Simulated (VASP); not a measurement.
# ZnIr (P-6m2) in VASP: single point with PBEsol

Aim: the single point of ZnIr with PBEsol.

Everything below comes from runs of VASP 6.6.1. Logs are shortened: lines on timing, memory, paths and dates and some standing lists are left out, and cuts for length are marked.

## (1) The cell of the first run

Symmetry: P-6m2, No. 187, hexagonal system. Conventional cell: a = 2.755 Å, b = 2.755 Å, c = 4.158 Å, α = 90.00°, β = 90.00°, γ = 120.00°. Ir (site symmetry -6m2) has 6 Zn at 2.62 Å and 6 Ir at 2.76 Å within 3.5 Å. Within 3.5 Å of Zn (site symmetry -6m2) lie 6 Ir at 2.62 Å and 6 Zn at 2.76 Å.

## (2) Single point, PBEsol

Contents of INCAR:

```
PREC = Accurate
ENCUT = 560
EDIFF = 1E-6
ISMEAR = 0
SIGMA = 0.05
LREAL = False
LASPH = True
NELM = 120
ALGO = Normal
ISIF = 2
LWAVE = False
LCHARG = True
GGA = PS
LELF = True
LVHAR = True
NBANDS = 22
GGA_COMPAT = False
```

Contents of KPOINTS:

```
Automatic mesh
0
Gamma
  14 14 8
```

Contents of POSCAR:

```
ZnIr
1.0
    2.7553128351      0.0000000000      0.0000000000
   -1.3776564175      2.3861709105      0.0000000000
    0.0000000000      0.0000000000      4.1580133703
Ir Zn
1 1
Direct
    0.0000000000      0.0000000000      0.0000000000
    0.6666666667      0.3333333333      0.5000000000
```

Potentials or basis: VASP PAW PBE potentials, release 64 (Ir_sv_GW, Zn).

The run is started by

```
$ cat potpaw_PBE.64/Ir_sv_GW/POTCAR potpaw_PBE.64/Zn/POTCAR > POTCAR
$ mpirun -np 1 vasp_std > vasp.out
```

OUTCAR:

```text
PREC = Accurate
   ENCUT = 560
   EDIFF = 1E-6
   ISMEAR = 0
   LREAL = False
   LASPH = True
   NELM = 120
   ISIF = 2
   GGA = PS

 ion  position               nearest neighbor table
   1  0.000  0.000  0.000-   2 2.62   2 2.62   2 2.62   2 2.62   2 2.62   2 2.62
   2  0.667  0.333  0.500-   1 2.62   1 2.62   1 2.62   1 2.62   1 2.62   1 2.62

  LATTYP: Found a hexagonal cell.
 ALAT       =     2.7553128351
 C/A-ratio  =     1.5090893917

  Lattice vectors:

 A1 = (   2.7553128351,   0.0000000000,   0.0000000000)
 A2 = (  -1.3776564175,   2.3861709105,   0.0000000000)
 A3 = (   0.0000000000,   0.0000000000,   4.1580133703)

Analysis of symmetry for initial positions (statically):
=====================================================================
 Subroutine PRICEL returns:
 Original cell was already a primitive cell.

 Routine SETGRP: Setting up the symmetry group for a
 hexagonal supercell.

 Subroutine GETGRP returns: Found 12 space group operations
 (whereof 12 operations were pure point group operations)
 out of a pool of 24 trial point group operations.

The static configuration has the point symmetry D_3h.

Analysis of symmetry for dynamics (positions and initial velocities):
=====================================================================
 Subroutine PRICEL returns:
 Original cell was already a primitive cell.

 Routine SETGRP: Setting up the symmetry group for a
 hexagonal supercell.

 Subroutine GETGRP returns: Found 12 space group operations
 (whereof 12 operations were pure point group operations)
 out of a pool of 24 trial point group operations.

The dynamic configuration has the point symmetry D_3h.

 Subroutine INISYM returns: Found 12 space group operations
 (whereof 12 operations are pure point group operations),
 and found     1 'primitive' translations

----------------------------------------------------------------------------------------

                                     Primitive cell

  volume of cell :      27.3375

  direct lattice vectors                    reciprocal lattice vectors
     2.755312835  0.000000000  0.000000000     0.362935195  0.209540732  0.000000000
    -1.377656417  2.386170911  0.000000000     0.000000000  0.419081465  0.000000000
     0.000000000  0.000000000  4.158013370     0.000000000  0.000000000  0.240499467

  length of vectors
     2.755312835  2.755312835  4.158013370     0.419081465  0.419081465  0.240499467

  position of ions in fractional coordinates (direct lattice)
     0.000000000  0.000000000  0.000000000
     0.666666667  0.333333333  0.500000000

  ion indices of the primitive-cell ions
   primitive index   ion index
                 1           1
                 2           2

----------------------------------------------------------------------------------------

 KPOINTS: Automatic mesh

Automatic generation of k-mesh.
 Grid dimensions read from file:
 generate k-points for:   14   14    8

 Generating k-lattice:

  Cartesian coordinates                     Fractional coordinates (reciprocal lattice)
     0.025923942  0.014967195  0.000000000     0.071428571  0.000000000  0.000000000
     0.000000000  0.029934390  0.000000000     0.000000000  0.071428571  0.000000000
     0.000000000  0.000000000  0.030062433     0.000000000  0.000000000  0.125000000

  Length of vectors
     0.029934390  0.029934390  0.030062433

  Shift w.r.t. Gamma in fractional coordinates (k-lattice)
     0.000000000  0.000000000  0.000000000

 Subroutine IBZKPT returns following result:
 ===========================================

 Found    120 irreducible k-points:

 Following reciprocal coordinates:
            Coordinates               Weight
  0.000000  0.000000  0.000000      1.000000
  0.071429  0.000000  0.000000      6.000000
  0.142857  0.000000  0.000000      6.000000
  0.214286  0.000000  0.000000      6.000000
  0.285714 -0.000000  0.000000      6.000000
  0.357143 -0.000000  0.000000      6.000000
[... 16 lines left out ...]
  0.285714  0.285714  0.000000      6.000000
  0.357143  0.285714  0.000000      6.000000
 [... further k-points ...]
   k-points           NKPTS =    120   k-points in BZ     NKDIM =    120   number of bands    NBANDS=     22
   number of dos      NEDOS =    301   number of ions     NIONS =      2
   total plane-waves  NPLWV =  18432
   dimension x,y,z NGX =    24 NGY =   24 NGZ =   32
   dimension x,y,z NGXF=    48 NGYF=   48 NGZF=   64
   ions per type =               1   1
   NGX,Y,Z   is equivalent  to a cutoff of  14.48, 14.48, 12.79 a.u.
   NGXF,Y,Z  is equivalent  to a cutoff of  28.96, 28.96, 25.59 a.u.
 SYSTEM =  unknown system
   PREC   = accura    normal or accurate (medium, high low for compatibility)
   ISTART =      0    job   : 0-new  1-cont  2-samecut
   ICHARG =      2    charge: 1-file 2-atom 10-const
   ISPIN  =      1    spin polarized calculation?
   LNONCOLLINEAR =      F non collinear calculations
   LSORBIT =      F    spin-orbit coupling
   LASPH  =      T    aspherical Exc in radial PAW
   ENCUT  =  560.0 eV  41.16 Ry    6.42 a.u.   5.32  5.32  8.02*2*pi/ulx,y,z
   NELM   =    120;   NELMIN=  2; NELMDL= -5     # of ELM steps
   EDIFF  = 0.1E-05   stopping-criterion for ELM
   LREAL  =      F    real-space projection
   EDIFFG = 0.1E-04   stopping-criterion for IOM
   NSW    =      0    number of steps for IOM
   IBRION =     -1    ionic relax: 0-MD 1-quasi-New 2-CG
   NFREE  =      0    steps in history (QN), initial steepest desc. (CG)
   ISIF   =      2    stress and relaxation
   ISYM   =      2    0-nonsym 1-usesym 2-fastsym
   POTIM  = 0.5000    time-step for ionic-motion
   TEBEG  =    0.0;   TEEND  =   0.0 temperature during run
   PSTRESS=    0.0 pullay stress
   NELECT =      29.0000    total number of electrons
   NUPDOWN=      -1.0000    fix difference up-down
   EMIN   =  10.00;   EMAX   =-10.00  energy-range for DOS
   EFERMI =   0.00;   METHOD = LEGACY
   ISMEAR =     0;   SIGMA  =   0.05  broadening in eV -4-tet -1-fermi 0-gaus
   EFERMI_NEDOS =   21; number of points for ismear=-14 and -15
   IALGO  =     38    algorithm
   IMIX   =      4    mixing-type and parameters
     AMIX     =   0.40;   BMIX     =  1.00
     AMIX_MAG =   1.60;   BMIX_MAG =  1.00
  volume/ion in A,a.u.               =      13.67        92.24
  Fermi-wavevector in a.u.,A,eV,Ry     =   1.669634  3.155152 37.928676  2.787679
  Thomas-Fermi vector in A             =   2.755273
   LORBIT       =      0    0 simple, 1 ext, 2 COOP (PROOUT), +10 PAW based schemes
   GGA     = PS    functional components
   LHFCALC =     F    Hartree Fock is set to
   AEXX    =    0.0000 exact exchange contribution
   IVDW    =     0    specifies the selected vdW correction
   LEPSILON=     F    determine dielectric tensor
   LRPA    =     F    only Hartree local field effects (RPA)
 non-spin polarized calculation
 Gauss-broadening in eV      SIGMA  =   0.05
  energy-cutoff  :      560.00
  volume of cell :       27.34
 maximum number of plane-waves:       844
 NGX is ok and might be reduce to    24
   NGX = 11   NGY = 11   NGZ = 17

 number of electron      29.0000004 magnetization

 Free energy of the ion-electron system (eV)
  ---------------------------------------------------
  ext. energy  EPLUGINS =         0.00000000
  ---------------------------------------------------
  free energy    TOTEN  =       -12.31187753 eV

  energy without entropy =      -12.31115219  energy(sigma->0) =      -12.31151486

 E-fermi :   7.8525     XC(G=0): -13.6215

 val. band max:        7.7929677618   @ k =   0.4286   0.1429   0.5000
 cond. band min:       7.8576436718   @ k =   0.0714   0.0000   0.2500
 fundamental gap:      0.0646759100
 Fermi energy:         7.8525344574

 k-point     1 :       0.0000    0.0000    0.0000
  band No.  band energies     occupation
      1     -84.2332      2.00000
      2     -40.8774      2.00000
      3     -40.8774      2.00000
      4     -40.8476      2.00000
      5      -2.8780      2.00000
      6      -0.1358      2.00000
[... 14 lines left out ...]
     21      27.5670      0.00000
     22      27.5670      0.00000

 k-point     2 :       0.0714    0.0000    0.0000
  band No.  band energies     occupation
      1     -84.2320      2.00000
      2     -40.9044      2.00000
      3     -40.8844      2.00000
      4     -40.8444      2.00000
      5      -2.7131      2.00000
      6      -0.0744      2.00000
[... 14 lines left out ...]
     21      27.1528      0.00000
     22      28.0143      0.00000

 k-point     3 :       0.1429    0.0000    0.0000
  band No.  band energies     occupation
      1     -84.2270      2.00000
      2     -40.9782      2.00000
      3     -40.9021      2.00000
      4     -40.8345      2.00000
      5      -2.2363      2.00000
      6       0.0723      2.00000
[... 14 lines left out ...]
     21      26.2306      0.00000
     22      27.1273      0.00000

 k-point     4 :       0.2143    0.0000    0.0000
  band No.  band energies     occupation
      1     -84.2198      2.00000
      2     -41.0836      2.00000
      3     -40.9279      2.00000
      4     -40.8201      2.00000
      5      -1.5083      2.00000
      6       0.1959      2.00000
[... 14 lines left out ...]
     21      24.5190      0.00000
     22      27.3304      0.00000

 k-point     5 :       0.2857   -0.0000    0.0000
  band No.  band energies     occupation
      1     -84.2115      2.00000
      2     -41.1984      2.00000
      3     -40.9561      2.00000
      4     -40.8040      2.00000
      5      -0.6834      2.00000
      6       0.2012      2.00000
[... 417 lines left out ...]
 k-point    22 :       0.3571    0.2143    0.0000
  band No.  band energies     occupation
      1     -84.1947      2.00000
      2     -41.3257      2.00000
      3     -41.1277      2.00000
      4     -40.7704      2.00000
      5       0.2083      2.00000
      6       0.2454      2.00000
[... 14 lines left out ...]
     21      21.0514      0.00000
     22      23.3429      0.00000

 k-point    23 :       0.2857    0.2857    0.0000
  band No.  band energies     occupation
      1     -84.1945      2.00000
      2     -41.2969      2.00000
      3     -41.1644      2.00000
      4     -40.7698      2.00000
      5       0.2439      2.00000
      6       0.3143      2.00000
[... 14 lines left out ...]
     21      20.9920      0.00000
     22      22.6196      0.00000

 k-point    24 :       0.3571    0.2857    0.0000
  band No.  band energies     occupation
      1     -84.1930      2.00000
      2     -41.2795      2.00000
      3     -41.2014      2.00000
      4     -40.7672      2.00000
      5       0.2207      2.00000
      6       0.3436      2.00000
[... 14 lines left out ...]
     21      20.3715      0.00000
     22      21.6269      0.00000

 [... further k-points ...]

------------------------ aborting loop because EDIFF is reached ----------------------------------------

  FORCE on cell =-STRESS in cart. coord.  units (eV):
  Direction    XX          YY          ZZ          XY          YZ          ZX
  --------------------------------------------------------------------------------------
  -------------------------------------------------------------------------------------
  Total       -0.0992231     -0.0992231     -0.0138106     -0.0000000      0.0000000      0.0000000
  in kB       -5.8152057     -5.8152057     -0.8094042     -0.0000000      0.0000000      0.0000000
  external PRESSURE =      -4.1466052 kB  Pullay stress =       0.0000000 kB

 VOLUME and BASIS-vectors are now :
 -----------------------------------------------------------------------------
  energy-cutoff  :      560.00
  volume of cell :       27.34
      direct lattice vectors                 reciprocal lattice vectors
     2.755312835  0.000000000  0.000000000     0.362935195  0.209540732  0.000000000
    -1.377656417  2.386170911  0.000000000     0.000000000  0.419081465  0.000000000
     0.000000000  0.000000000  4.158013370     0.000000000  0.000000000  0.240499467

 POSITION                                       TOTAL-FORCE (eV/Angst)
 -----------------------------------------------------------------------------------
      0.00000      0.00000      0.00000         0.000000      0.000000      0.000000
      1.37766      0.79539      2.07901         0.000000      0.000000      0.000000
 -----------------------------------------------------------------------------------
    total drift:                                0.000000     -0.000000      0.000000

  FREE ENERGIE OF THE ION-ELECTRON SYSTEM (eV)
  ---------------------------------------------------
  free  energy   TOTEN  =       -12.3118775263 eV

  energy  without entropy=      -12.3111521945  energy(sigma->0) =      -12.31151486
```

It took 81 s on 1 thread of AMD EPYC 7R43 (Zen 3), shared host; peak memory 0.19 GiB.

What came out:

| Property | Result |
| --- | --- |
| Free energy | -12.3119 eV |
| Pressure | -0.4 GPa |
| Band gap on the k mesh | zero (an odd number of electrons rules out a gap without spin polarisation) |

Caveat: the PAW data sets were made with another functional, which shifts forces and pressure a little; spin-orbit coupling is left out, which moves the levels of the heavy elements.

The gap in the log of VASP goes by the Fermi energy; the results here count the filled bands.